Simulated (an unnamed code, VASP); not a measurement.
# B2O3 (Cmc2_1): VASP beside the unnamed code

One calculation is typed for both programs; each brings its own data sets. How far apart do they land? The cell is taken from a series of runs on this material, whose earlier steps may have relaxed, scaled, displaced or heated it; both programs get it as it stands.

Method: plane waves, with VASP 6.6.1 beside it; PBE0 form with 30 % exact exchange, in the unnamed code.

### Step 1. The structure

It takes space group Cmc2_1 (No. 36, orthorhombic). The conventional cell has a = 7.824 Å, b = 4.624 Å, c = 4.134 Å, α = 90.00°, β = 90.00°, γ = 90.00°. B has 4 O at 1.38 to 1.51 Å nearest. Nearest to O lie 2 B at 1.38 Å. Nearest to O lie 3 B at 1.49 to 1.51 Å. Farther neighbours and most contacts between anions are not listed.

As a file:

```xyz
10
Lattice="3.9122 -2.3118 0.0000 3.9122 2.3118 0.0000 0.0000 0.0000 4.1339" Properties=species:S:1:pos:R:3 pbc="T T T"
B     1.2958    0.7282    2.3466
B     6.5286   -0.7282    0.2797
B     1.2958   -0.7282    0.2797
B     6.5286    0.7282    2.3466
O     3.9122   -1.2005    2.0843
O     3.9122    1.2005    0.0174
O     6.1720   -0.5973    1.7220
O     1.6524    0.5973    3.7890
O     6.1720    0.5973    3.7890
O     1.6524   -0.5973    1.7220
```

### Step 2. VASP: single point, PBE0 form with 30 % exact exchange

A single point takes one fixed geometry, so differences don't come from the geometry; what else differs is listed under the comparison.

Lines of VASP's logs that name or quote its potential files are left out.

The run reads the wave functions of an earlier VASP run, which isn't shown here.

Contents of INCAR:

```
SYSTEM = B2O3
PREC = Accurate
ENCUT = 520
EDIFF = 1E-06
NELM = 100
ISMEAR = 0
SIGMA = 0.01
LREAL = .FALSE.
ALGO = Normal
LHFCALC = .TRUE.
AEXX = 0.3
GGA = PE
LASPH = .TRUE.
NBANDS = 34
PRECFOCK = Fast
LORBIT = 11
LWAVE = .FALSE.
LCHARG = .FALSE.
ISIF = 2
```

Contents of POSCAR:

```
B2O3
1.0
    3.9121834300     -2.3117572050      0.0000000000
    3.9121834300      2.3117572050      0.0000000000
    0.0000000000      0.0000000000      4.1339268750
B O
4 6
Direct
    0.0081028803      0.3231151473      0.5676482035
    0.9918971197      0.6768848527      0.0676482035
    0.3231151473      0.0081028803      0.0676482035
    0.6768848527      0.9918971197      0.5676482035
    0.7596527460      0.2403472540      0.5041975630
    0.2403472540      0.7596527460      0.0041975630
    0.9180044679      0.6596312873      0.4165545150
    0.0819955321      0.3403687127      0.9165545150
    0.6596312873      0.9180044679      0.9165545150
    0.3403687127      0.0819955321      0.4165545150
```

Contents of KPOINTS:

```
Automatic mesh
0
Gamma
2 2 2
0 0 0
```

PAW data sets: B and O (PBE family, release 64).

The run is started by

```bash
$ export OMP_NUM_THREADS=3
$ mpirun -np 1 vasp_std
```

Numbers of over 12 decimals in the logs are rounded to 6 here.

The program printed:

```text
[banner, memory and clock lines left out]
running    1 mpi-ranks, on    1 nodes
 distrk:  each k-point on    1 cores,    1 groups
 distr:  one band on    1 cores,    1 groups
 Offloading initialized ...    1 GPUs detected
 POSCAR found type information on POSCAR B O
 POSCAR found :  2 types and      10 ions
 LDA part: xc-table for (Slater+PW92), standard interpolation
 found WAVECAR, reading the header
 POSCAR, INCAR and KPOINTS ok, starting setup
 FFT: planning ... GRIDC
 FFT: planning ... GRID_SOFT
 FFT: planning ... GRID
 reading WAVECAR
 the WAVECAR file was read successfully
 initial charge from wavefunction
 entering main loop
       N       E                     dE             d eps       ncg     rms          rms(c)
DAV:   1    -0.105849893807E+03   -0.10585E+03   -0.16743E+00   470   0.101E+01    0.106E+00
DAV:   2    -0.105870031702E+03   -0.20138E-01   -0.62441E-02   512   0.152E+00    0.729E-01
DAV:   3    -0.105862463875E+03    0.75678E-02   -0.62667E-03   496   0.496E-01    0.416E-01
DAV:   4    -0.105860885157E+03    0.15787E-02   -0.31564E-03   478   0.317E-01    0.245E-01
DAV:   5    -0.105860539666E+03    0.34549E-03   -0.49007E-04   486   0.134E-01    0.143E-01
DAV:   6    -0.105860413742E+03    0.12592E-03   -0.11854E-04   478   0.754E-02    0.795E-02
DAV:   7    -0.105860380546E+03    0.33196E-04   -0.35883E-05   480   0.444E-02    0.437E-02
DAV:   8    -0.105860371531E+03    0.90153E-05   -0.67924E-06   478   0.214E-02    0.249E-02
DAV:   9    -0.105860368808E+03    0.27229E-05   -0.15867E-06   344   0.105E-02    0.146E-02
DAV:  10    -0.105860368092E+03    0.71565E-06   -0.64410E-07   264   0.625E-03
   1 F= -.10586037E+03 E0= -.10586037E+03  d E =-.165461E-17
```

OUTCAR, selected parts (step 2):

```text
ion  position               nearest neighbor table
   1  0.008  0.323  0.568-   5 1.38   8 1.49  10 1.51   7 1.51
   2  0.992  0.677  0.068-   6 1.38   7 1.49   9 1.51   8 1.51
   3  0.323  0.008  0.068-   6 1.38  10 1.49   8 1.51   9 1.51
   4  0.677  0.992  0.568-   5 1.38   9 1.49   7 1.51  10 1.51
   5  0.760  0.240  0.504-   1 1.38   4 1.38
   6  0.240  0.760  0.004-   2 1.38   3 1.38
   7  0.918  0.660  0.417-   2 1.49   4 1.51   1 1.51
   8  0.082  0.340  0.917-   1 1.49   3 1.51   2 1.51
   9  0.660  0.918  0.917-   4 1.49   2 1.51   3 1.51
  10  0.340  0.082  0.417-   3 1.49   1 1.51   4 1.51

  LATTYP: Found a base centered orthorhombic cell.
 ALAT       =     4.6235144100
 B/A-ratio  =     1.6922985777
 C/A-ratio  =     0.8941092226

 Subroutine GETGRP returns: Found  4 space group operations
 (whereof  2 operations were pure point group operations)

The static configuration has the point symmetry C_1h.
 The point group associated with its full space group is C_2v.

 Found      6 irreducible k-points:

   k-points           NKPTS =      6   k-points in BZ     NKDIM =      8   number of bands    NBANDS=     34

   dimension x,y,z NGX =    36 NGY =   36 NGZ =   32
   dimension x,y,z NGXF=    72 NGYF=   72 NGZF=   64

   ENCUT  =  520.0 eV  38.22 Ry    6.18 a.u.   8.45  8.45  7.69*2*pi/ulx,y,z

   NELECT =      48.0000    total number of electrons

 k-points in reciprocal lattice and weights: Automatic mesh
   0.00000000  0.00000000  0.00000000       0.125
   0.50000000  0.00000000  0.00000000       0.250
   0.50000000  0.50000000  0.00000000       0.125
   0.00000000  0.00000000  0.50000000       0.125
   0.50000000  0.00000000  0.50000000       0.250
   0.50000000  0.50000000  0.50000000       0.125

  exchange ACFDT corr.  =         0.00000000  see jH, gK, PRB 81, 115126

 average (electrostatic) potential at core
       1 -25.7167       2 -25.7167       3 -25.7167       4 -25.7167       5 -62.6895
       6 -62.6895       7 -64.4226       8 -64.4226       9 -64.4226      10 -64.4226

 E-fermi :   0.6228

 k-point     1 :       0.0000    0.0000    0.0000
  band No.  band energies     occupation
    ...
     20      -0.8524      2.00000
     21      -0.8323      2.00000
     22       0.0144      2.00000
     23       0.3792      2.00000
     24       0.4076      2.00000
     25      12.6142      0.00000
     26      13.4215      0.00000
     27      14.0005      0.00000
     28      14.8445      0.00000
     29      15.0870      0.00000
    ...

 k-point     2 :       0.5000    0.0000    0.0000
  band No.  band energies     occupation
    ...
     20      -1.2618      2.00000
     21      -0.8168      2.00000
     22      -0.1256      2.00000
     23       0.1909      2.00000
     24       0.3380      2.00000
     25      13.8999      0.00000
     26      13.9320      0.00000
     27      14.1221      0.00000
     28      14.7949      0.00000
     29      16.2136      0.00000
    ...

 k-point     3 :       0.5000    0.5000    0.0000
  band No.  band energies     occupation
    ...
     20      -0.4603      2.00000
     21      -0.3035      2.00000
     22      -0.2625      2.00000
     23      -0.2270      2.00000
     24       0.1810      2.00000
     25      13.4708      0.00000
     26      13.7894      0.00000
     27      14.0476      0.00000
     28      14.5107      0.00000
     29      14.9296      0.00000
    ...

  Total       -1.4480710     -0.9752163     -1.1559724      0.0000000      0.0000000      0.0000000
  in kB      -31.0274596    -20.8957183    -24.7687362      0.0000000      0.0000000      0.0000000
  external PRESSURE =     -25.5639714 kB  Pullay stress =       0.0000000 kB

  energy-cutoff  :      520.00
  volume of cell :       74.77
      direct lattice vectors                 reciprocal lattice vectors
     3.912183430 -2.311757205  0.000000000     0.127805868 -0.216285689  0.000000000
     3.912183430  2.311757205  0.000000000     0.127805868  0.216285689 -0.000000000
     0.000000000  0.000000000  4.133926875    -0.000000000  0.000000000  0.241900747

 POSITION                                       TOTAL-FORCE (eV/Angst)
 -----------------------------------------------------------------------------------
      1.29579      0.72823      2.34662         0.006325      0.038398     -0.014815
      6.52858     -0.72823      0.27965        -0.006325     -0.038398     -0.014815
      1.29579     -0.72823      0.27965         0.006325     -0.038398     -0.014815
      6.52858      0.72823      2.34662        -0.006325      0.038398     -0.014815
      3.91218     -1.20051      2.08432         0.000000     -0.034792      0.014760
      3.91218      1.20051      0.01735         0.000000      0.034792      0.014760
      6.17200     -0.59730      1.72201        -0.021700     -0.012928      0.007435
      1.65237      0.59730      3.78897         0.021700      0.012928      0.007435
      6.17200      0.59730      3.78897        -0.021700      0.012928      0.007435
      1.65237     -0.59730      1.72201         0.021700     -0.012928      0.007435
 -----------------------------------------------------------------------------------
    total drift:                               -0.000001     -0.000000     -0.001862

  FREE ENERGIE OF THE ION-ELECTRON SYSTEM (eV)
  ---------------------------------------------------
  free  energy   TOTEN  =      -105.8603680924 eV

  energy  without entropy=     -105.8603680924  energy(sigma->0) =     -105.86036809

 total charge
# of ion       s       p       d       tot
------------------------------------------
    1        0.664   1.321   0.000   1.985
    2        0.664   1.321   0.000   1.985
    3        0.664   1.321   0.000   1.985
    4        0.664   1.321   0.000   1.985
    5        1.557   3.783   0.000   5.340
    6        1.557   3.783   0.000   5.340
    7        1.551   3.755   0.000   5.306
    8        1.551   3.755   0.000   5.306
    9        1.551   3.755   0.000   5.306
   10        1.551   3.755   0.000   5.306
--------------------------------------------------
tot         11.973  27.870   0.000  39.844

[... 3 further parts left out ...]
```

The run ends at a pressure of -2.56 GPa, with forces up to 0.042 eV/Å.

(Part 1 of 2 ends here.)

[Lines on the potential files, build, host, timing and source positions are cut from VASP's logs without a mark.]

[Logs are printed without paths, hosts, clocks, repeated set-up lines and the standing remarks that a program may print on its own settings, such as how far it seeks lower states.]

[Hosts, paths, dates, database ids (printed as entryN), source tags and the programs' standing remarks are cut or masked in the printed files.]

[VASP runs that did not converge can be left out without a line of their own.]
